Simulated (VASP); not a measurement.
# NaMgF3 (P1) in VASP: further runs

Runs on NaMgF3. Level: PBE+D3(BJ). Tasks: single point.

Everything below comes from runs of VASP 6.6.1. Logs are shortened: lines on timing, memory, paths and dates and some standing lists are left out, and cuts for length are marked.

### Step 1. The structure

The typed cell holds 40 atoms: a = 9.510 Å, b = 7.805 Å, c = 9.594 Å, α = 65.32°, β = 48.22°, γ = 66.46°.

### Step 2. Single point, PBE+D3(BJ)

Contents of INCAR:

```
  PREC = Accurate
  ENCUT = 520
  EDIFF = 1E-7
  ISMEAR = -1
  SIGMA = 0.05
  LREAL = Auto
  LASPH = True
  NELM = 80
  ALGO = Normal
  ISIF = 2
  LWAVE = False
  LCHARG = False
  GGA = PE
  IVDW = 12
  NBANDS = 146
```

Contents of KPOINTS:

```
Automatic mesh
0
Gamma
  1 1 1
```

Contents of POSCAR:

```
NaMgF3
1.0
    0.0000000000      7.7964720000      5.4449640000
    5.5914360000      0.0000000000      5.4449640000
    5.5914360000      7.7964720000      0.0000000000
Na Mg F
8 8 24
Direct
    0.6371902313      0.4085834414      0.5631347362
    0.9343507148      0.0928737077      0.8447745101
    0.3832473636      0.1335420954      0.3300239724
    0.1174527277      0.3441113891      0.1493217826
    0.0979691554      0.8436899630      0.1407798583
    0.4094333159      0.6385993249      0.3295419540
    0.8708493065      0.6220163947      0.8624859764
    0.6066817511      0.8610047203      0.6640596817
    0.7602799225      0.2271646226      0.2306426384
   -0.0248534418      0.0046145568      0.5246949086
    0.2837936536      0.2348139993      0.7318965201
    0.4851862311      0.0410247778      0.0177078984
    0.2561904814      0.7296195258      0.7347449058
    0.5101758009      0.5114103841      0.0153952523
    0.7343241821      0.7527930881      0.2449649118
   -0.0012414722      0.5072135962      0.5278514569
    0.9258956691      0.1342031672      0.3175770195
    0.5949562820      0.3096227014      0.1671063535
    0.6557543921      0.9219419894      0.0906601400
    0.8841638682      0.5990415304      0.3930292006
    0.2437514978      0.4525432803      0.8335306370
    0.0241816667      0.2540938187      0.4775965735
    0.4637339540      0.7148046002      0.4791284074
    0.2607174483      0.5532640583      0.2637890208
    0.2566731949      0.0336501204      0.6503780970
    0.4384873738      0.2924265496      0.0461805632
    0.0340689043      0.7491869629     -0.0147781277
    0.2260378649      0.9558248618      0.2749323175
    0.4182805198      0.6686688154      0.8702381845
    0.1135492669      0.8514525219      0.6241433715
    0.1303644919      0.4356447600      0.6414846214
    0.3356507278      0.1027727402      0.9139785917
    0.7078143199      0.9590470221      0.3457519598
    0.5645780813      0.7618769696      0.9713987041
    1.0038592375      0.2174895170      0.9420337253
    0.7134995914      0.1303076404      0.7067581867
    0.7408799007      0.5032605564      0.2403587929
    0.8896414501      0.7848232479      0.5593216193
    0.5341516341      0.2091774311      0.5116034202
    0.7651733837      0.4610973501      0.7983286721
```

Potentials or basis: VASP PAW PBE potentials, release 64 (Na_pv, Mg, F).

On the command line:

```sh
$ cat potpaw_PBE.64/Na_pv/POTCAR potpaw_PBE.64/Mg/POTCAR potpaw_PBE.64/F/POTCAR > POTCAR
$ mpirun -np 1 vasp_gam > vasp.out
```

OUTCAR:

```text
PREC = Accurate
   ENCUT = 520
   EDIFF = 1E-7
   ISMEAR = -1
   LREAL = Auto
   LASPH = True
   NELM = 80
   ISIF = 2
   GGA = PE
   IVDW = 12
 IVDW          = 12

 ion  position               nearest neighbor table
   1  0.637  0.409  0.563-  36 2.17  15 2.96  11 3.21  13 3.22
   2  0.934  0.093  0.845-  35 2.08  25 2.25  13 3.13  10 3.17
   3  0.383  0.134  0.330-  18 2.15  26 2.24  25 2.31  12 2.80  14 3.13
   4  0.117  0.344  0.149-  17 2.21  21 2.27  12 3.07  10 3.20
   5  0.098  0.844  0.141-  15 3.20
   6  0.409  0.639  0.330-  23 2.15  24 2.27  14 2.98  15 3.04
   7  0.871  0.622  0.862-  34 2.26  31 2.33  40 2.33  16 2.99  14 3.04
   8  0.607  0.861  0.664-  38 2.05  29 2.08  14 3.14  11 3.18
   9  0.760  0.227  0.231-  18 1.84  33 2.00  17 2.01  39 2.03  37 2.12  35 2.13  14 3.65
  10  0.975  0.005  0.525-  30 1.88  36 1.97  22 1.98  38 2.00  28 2.00  17 2.09   2 3.17   4 3.20

  11  0.284  0.235  0.732-  39 1.86  32 1.90  31 2.02  35 2.02  21 2.09  25 2.18   8 3.18   1 3.21

  12  0.485  0.041  0.018-  26 1.93  19 1.94  32 2.05  28 2.11  34 2.14  36 2.22   3 2.80   4 3.07

  13  0.256  0.730  0.735-  23 1.88  27 1.88  30 1.98  21 1.98  25 2.16  29 2.42   2 3.13   1 3.22

  14  0.510  0.511  0.015-  29 1.88  40 1.89  26 1.93  18 1.97  24 1.98  34 2.02   6 2.98   7 3.04
                             3 3.13   8 3.14   9 3.65
  15  0.734  0.753  0.245-  19 1.88  37 1.94  23 2.03  33 2.06  27 2.21  20 2.32   1 2.96   6 3.04
                             5 3.20
  16  0.999  0.507  0.528-  31 1.95  20 1.96  40 1.99  38 2.05  24 2.07  22 2.11   7 2.99
  17  0.926  0.134  0.318-   9 2.01  10 2.09   4 2.21
  18  0.595  0.310  0.167-   9 1.84  14 1.97   3 2.15
  19  0.656  0.922  0.091-  15 1.88  12 1.94
  20  0.884  0.599  0.393-  16 1.96  15 2.32
  21  0.244  0.453  0.834-  13 1.98  11 2.09   4 2.27
  22  0.024  0.254  0.478-  10 1.98  16 2.11
  23  0.464  0.715  0.479-  13 1.88  15 2.03   6 2.15
  24  0.261  0.553  0.264-  14 1.98  16 2.07   6 2.27
  25  0.257  0.034  0.650-  13 2.16  11 2.18   2 2.25   3 2.31
  26  0.438  0.292  0.046-  12 1.93  14 1.93   3 2.24
  27  0.034  0.749  0.985-  13 1.88  15 2.21
  28  0.226  0.956  0.275-  10 2.00  12 2.11
  29  0.418  0.669  0.870-  14 1.88   8 2.08  13 2.42
  30  0.114  0.851  0.624-  10 1.88  13 1.98
  31  0.130  0.436  0.641-  16 1.95  11 2.02   7 2.33
  32  0.336  0.103  0.914-  11 1.90  12 2.05
  33  0.708  0.959  0.346-   9 2.00  15 2.06
  34  0.565  0.762  0.971-  14 2.02  12 2.14   7 2.26
  35  0.004  0.217  0.942-  11 2.02   2 2.08   9 2.13
  36  0.713  0.130  0.707-  10 1.97   1 2.17  12 2.22
  37  0.741  0.503  0.240-  15 1.94   9 2.12
  38  0.890  0.785  0.559-  10 2.00  16 2.05   8 2.05
  39  0.534  0.209  0.512-  11 1.86   9 2.03
  40  0.765  0.461  0.798-  14 1.89  16 1.99   7 2.33

  LATTYP: Found a face centered orthorhombic cell.
 ALAT       =    10.8899280000
 B/A-ratio  =     1.0269004533
 C/A-ratio  =     1.4318684201

  Lattice vectors:

 A1 = (   5.5914360000,   7.7964720000,   0.0000000000)
 A2 = (   0.0000000000,   7.7964720000,   5.4449640000)
 A3 = (   5.5914360000,   0.0000000000,   5.4449640000)

Analysis of symmetry for initial positions (statically):
=====================================================================
 Subroutine PRICEL returns:
 Original cell was already a primitive cell.

 Routine SETGRP: Setting up the symmetry group for a
 face centered orthorhombic supercell.

 Subroutine GETGRP returns: Found  1 space group operations
 (whereof  1 operations were pure point group operations)
 out of a pool of  8 trial point group operations.

The static configuration has the point symmetry C_1 .

Analysis of symmetry for dynamics (positions and initial velocities):
=====================================================================
 Subroutine PRICEL returns:
 Original cell was already a primitive cell.

 Routine SETGRP: Setting up the symmetry group for a
 face centered orthorhombic supercell.

 Subroutine GETGRP returns: Found  1 space group operations
 (whereof  1 operations were pure point group operations)
 out of a pool of  8 trial point group operations.

The dynamic configuration has the point symmetry C_1 .

 Subroutine INISYM returns: Found  1 space group operations
 (whereof  1 operations are pure point group operations),
 and found     1 'primitive' translations

----------------------------------------------------------------------------------------

                                     Primitive cell

  volume of cell :     474.7298

  direct lattice vectors                    reciprocal lattice vectors
     0.000000000  7.796472000  5.444964000    -0.089422467  0.064131571  0.091827972
     5.591436000  0.000000000  5.444964000     0.089422467 -0.064131571  0.091827972
     5.591436000  7.796472000  0.000000000     0.089422467  0.064131571 -0.091827972

  length of vectors
     9.509606123  7.804600535  9.594223897     0.143323454  0.143323454  0.143323454

  position of ions in fractional coordinates (direct lattice)
     0.637190231  0.408583441  0.563134736
     0.934350715  0.092873708  0.844774510
     0.383247364  0.133542095  0.330023972
     0.117452728  0.344111389  0.149321783
     0.097969155  0.843689963  0.140779858
     0.409433316  0.638599325  0.329541954
[... 32 lines left out ...]
     0.534151634  0.209177431  0.511603420
     0.765173384  0.461097350  0.798328672

  ion indices of the primitive-cell ions
   primitive index   ion index
                 1           1
                 2           2
                 3           3
                 4           4
                 5           5
                 6           6
[... 32 lines left out ...]
                39          39
                40          40

----------------------------------------------------------------------------------------

 KPOINTS: Automatic mesh

Automatic generation of k-mesh.
 Grid dimensions read from file:
 generate k-points for:    1    1    1

 Generating k-lattice:

  Cartesian coordinates                     Fractional coordinates (reciprocal lattice)
    -0.089422467  0.064131571  0.091827972     1.000000000  0.000000000  0.000000000
     0.089422467 -0.064131571  0.091827972     0.000000000  1.000000000  0.000000000
     0.089422467  0.064131571 -0.091827972     0.000000000  0.000000000  1.000000000

  Length of vectors
     0.143323454  0.143323454  0.143323454

  Shift w.r.t. Gamma in fractional coordinates (k-lattice)
     0.000000000  0.000000000  0.000000000

 Subroutine IBZKPT returns following result:
 ===========================================

 Found      1 irreducible k-points:

 Following reciprocal coordinates:
            Coordinates               Weight
  0.000000  0.000000  0.000000      1.000000
   k-points           NKPTS =      1   k-points in BZ     NKDIM =      1   number of bands    NBANDS=    146
   number of dos      NEDOS =    301   number of ions     NIONS =     40
   total plane-waves  NPLWV = 311040
   dimension x,y,z NGX =    72 NGY =   60 NGZ =   72
   dimension x,y,z NGXF=   144 NGYF=  120 NGZF=  144
   ions per type =               8   8  24
   NGX,Y,Z   is equivalent  to a cutoff of  12.59, 12.78, 12.48 a.u.
   NGXF,Y,Z  is equivalent  to a cutoff of  25.17, 25.56, 24.95 a.u.
 SYSTEM =  unknown system
   PREC   = accura    normal or accurate (medium, high low for compatibility)
   ISTART =      0    job   : 0-new  1-cont  2-samecut
   ICHARG =      2    charge: 1-file 2-atom 10-const
   ISPIN  =      1    spin polarized calculation?
   LNONCOLLINEAR =      F non collinear calculations
   LSORBIT =      F    spin-orbit coupling
   LASPH  =      T    aspherical Exc in radial PAW
   ENCUT  =  520.0 eV  38.22 Ry    6.18 a.u.  17.68 14.51 17.84*2*pi/ulx,y,z
   NELM   =     80;   NELMIN=  2; NELMDL= -5     # of ELM steps
   EDIFF  = 0.1E-06   stopping-criterion for ELM
   LREAL  =      T    real-space projection
   EDIFFG = 0.1E-05   stopping-criterion for IOM
   NSW    =      0    number of steps for IOM
   IBRION =     -1    ionic relax: 0-MD 1-quasi-New 2-CG
   NFREE  =      0    steps in history (QN), initial steepest desc. (CG)
   ISIF   =      2    stress and relaxation
   ISYM   =      2    0-nonsym 1-usesym 2-fastsym
   POTIM  = 0.5000    time-step for ionic-motion
   TEBEG  =    0.0;   TEEND  =   0.0 temperature during run
   PSTRESS=    0.0 pullay stress
   NELECT =     240.0000    total number of electrons
   NUPDOWN=      -1.0000    fix difference up-down
   EMIN   =  10.00;   EMAX   =-10.00  energy-range for DOS
   EFERMI =   0.00;   METHOD = LEGACY
   ISMEAR =    -1;   SIGMA  =   0.05  broadening in eV -4-tet -1-fermi 0-gaus
   EFERMI_NEDOS =   21; number of points for ismear=-14 and -15
   IALGO  =     38    algorithm
   IMIX   =      4    mixing-type and parameters
     AMIX     =   0.40;   BMIX     =  1.00
     AMIX_MAG =   1.60;   BMIX_MAG =  1.00
  volume/ion in A,a.u.               =      11.87        80.09
  Fermi-wavevector in a.u.,A,eV,Ry     =   1.304157  2.464499 23.141122  1.700824
  Thomas-Fermi vector in A             =   2.435111
   LORBIT       =      0    0 simple, 1 ext, 2 COOP (PROOUT), +10 PAW based schemes
   GGA     = PE    functional components
   LHFCALC =     F    Hartree Fock is set to
   AEXX    =    0.0000 exact exchange contribution
   IVDW    =    12    specifies the selected vdW correction
   LEPSILON=     F    determine dielectric tensor
   LRPA    =     F    only Hartree local field effects (RPA)
 non-spin polarized calculation
  energy-cutoff  :      520.00
  volume of cell :      474.73
 maximum number of plane-waves:      6399
 NGX is ok and might be reduce to    70
   NGX = 35   NGY = 29   NGZ = 35

 number of electron     240.0000001 magnetization

 Free energy of the ion-electron system (eV)
  ---------------------------------------------------
  ext. energy  EPLUGINS =         0.00000000
  ---------------------------------------------------
  free energy    TOTEN  =      -190.34119090 eV

  energy without entropy =     -190.34119090  energy(sigma->0) =     -190.34119090

 E-fermi :   0.1119     XC(G=0):  -9.3284

 val. band max:       -1.1083486306   @ k =   0.0000   0.0000   0.0000
 cond. band min:       4.4677311095   @ k =   0.0000   0.0000   0.0000
 fundamental gap:      5.5760797402
 Fermi energy:         0.1118905502

 k-point     1 :       0.0000    0.0000    0.0000
  band No.  band energies     occupation
      1     -22.7909      2.00000
      2     -22.5259      2.00000
      3     -22.1711      2.00000
      4     -22.0767      2.00000
      5     -21.8568      2.00000
      6     -21.7827      2.00000
[... 124 lines left out ...]
    131       8.8726      0.00000
    132       9.1755      0.00000
 [bands above 132 left out]

------------------------ aborting loop because EDIFF is reached ----------------------------------------

 Edisp (eV)   -6.02278

 E8    (eV) :    -2.3759

  FORCE on cell =-STRESS in cart. coord.  units (eV):
  Direction    XX          YY          ZZ          XY          YZ          ZX
  --------------------------------------------------------------------------------------
  -------------------------------------------------------------------------------------
  Total      -1.35297     5.03797     1.17597    -0.67640     1.71138    -0.77921
  in kB      -4.56616    17.00278     3.96881    -2.28281     5.77579    -2.62979
  external pressure =        5.47 kB  Pullay stress =        0.00 kB

 VOLUME and BASIS-vectors are now :
 -----------------------------------------------------------------------------
  energy-cutoff  :      520.00
  volume of cell :      474.73
      direct lattice vectors                 reciprocal lattice vectors
     0.000000000  7.796472000  5.444964000    -0.089422467  0.064131571  0.091827972
     5.591436000  0.000000000  5.444964000     0.089422467 -0.064131571  0.091827972
     5.591436000  7.796472000  0.000000000     0.089422467  0.064131571 -0.091827972

 POSITION                                       TOTAL-FORCE (eV/Angst)
 -----------------------------------------------------------------------------------
      5.43330      9.35830      5.69420        -0.146945      0.417524     -0.171046
      5.24280     13.87090      5.59320        -0.167244     -0.693685     -0.061145
      2.59200      5.56100      2.81390         0.713545      0.469905     -0.699080
      2.75900      2.07990      2.51320         0.122080     -0.005592      0.181971
      5.50460      1.86140      5.12730         0.265211      0.478944      0.274053
      5.41330      5.76140      5.70650         0.133429     -0.494453     -0.519989
[... 32 lines left out ...]
      4.03020      8.15320      4.04740         0.836924     -0.007698      0.910445
      7.04200     12.18980      6.67700        -0.870358      0.121728      0.294901
 -----------------------------------------------------------------------------------
    total drift:                               -0.004039     -0.008125      0.011852

  FREE ENERGIE OF THE ION-ELECTRON SYSTEM (eV)
  ---------------------------------------------------
  free  energy   TOTEN  =      -196.3639718522 eV

  energy  without entropy=     -196.3639718521  energy(sigma->0) =     -196.36397185
```

Run time: 2.3 min. Hardware: 1 thread of AMD EPYC 9R14 (Zen 4), shared host; peak memory 0.56 GiB.

Results:

* Free energy: -196.3640 eV
* Pressure: 0.5 GPa
* Largest force: 2.452 eV/Å
* Band gap on the k mesh: 5.58 eV, direct
* Dispersion energy per atom: -0.151 eV

Forces in eV/Å, atoms in the order of the input:
```
Na  -0.147  0.418 -0.171
Na  -0.167 -0.694 -0.061
Na   0.714  0.470 -0.699
Na   0.122 -0.006  0.182
Na   0.265  0.479  0.274
Na   0.133 -0.494 -0.520
Na  -0.285  0.242  0.233
Na   0.422 -0.572  0.604
Mg   0.020  1.778 -0.020
Mg  -0.510 -1.745  0.362
Mg   0.915 -0.953 -0.975
Mg  -1.551 -1.850 -0.429
Mg   0.623  0.216  0.285
Mg   0.145 -0.362 -0.260
Mg   0.446  1.782  0.697
Mg  -0.355 -0.564 -0.037
F    0.251 -0.781  0.032
F    0.480 -0.207  0.620
F    0.211 -0.157  0.227
F   -0.259 -1.355 -0.289
F   -0.254 -0.557  0.902
F   -0.006  0.953  0.699
F   -0.640  0.800  0.775
F    0.400 -0.075 -0.253
F    0.069  0.993  0.014
F   -0.536 -0.423 -1.134
F    1.577 -0.224 -0.756
F   -0.651  0.977  1.321
F   -0.158 -1.903 -0.605
F    0.469  0.346 -1.265
F   -0.474 -0.441  1.092
F   -0.489  0.851 -0.442
F   -1.819 -0.760 -0.055
F    0.474  0.787  0.016
F    1.301  1.093 -1.214
F    0.261  1.003 -1.127
F   -0.624 -0.438  0.183
F   -0.340  1.260  0.589
F    0.837 -0.008  0.910
F   -0.870  0.122  0.295
```

Levels at points of the mesh, in eV from the valence-band top:
```tsv
k point	band 116	band 117	band 118	band 119	band 120	band 121	band 122	band 123	band 124	band 125
(0.00, 0.00, 0.00)	-0.30	-0.22	-0.14	-0.06	0.00	5.58	8.33	8.59	8.75	9.00
```

Caveat: the k mesh is coarse (spacing up to 0.90 Å⁻¹), so the values aren't converged; an odd mesh through Γ misses points on the zone boundary, where band edges often lie; forces of over 1 eV/Å show positions far from the minimum, so gaps and moduli don't describe the material at rest.

(Part 1 of 2 ends here.)
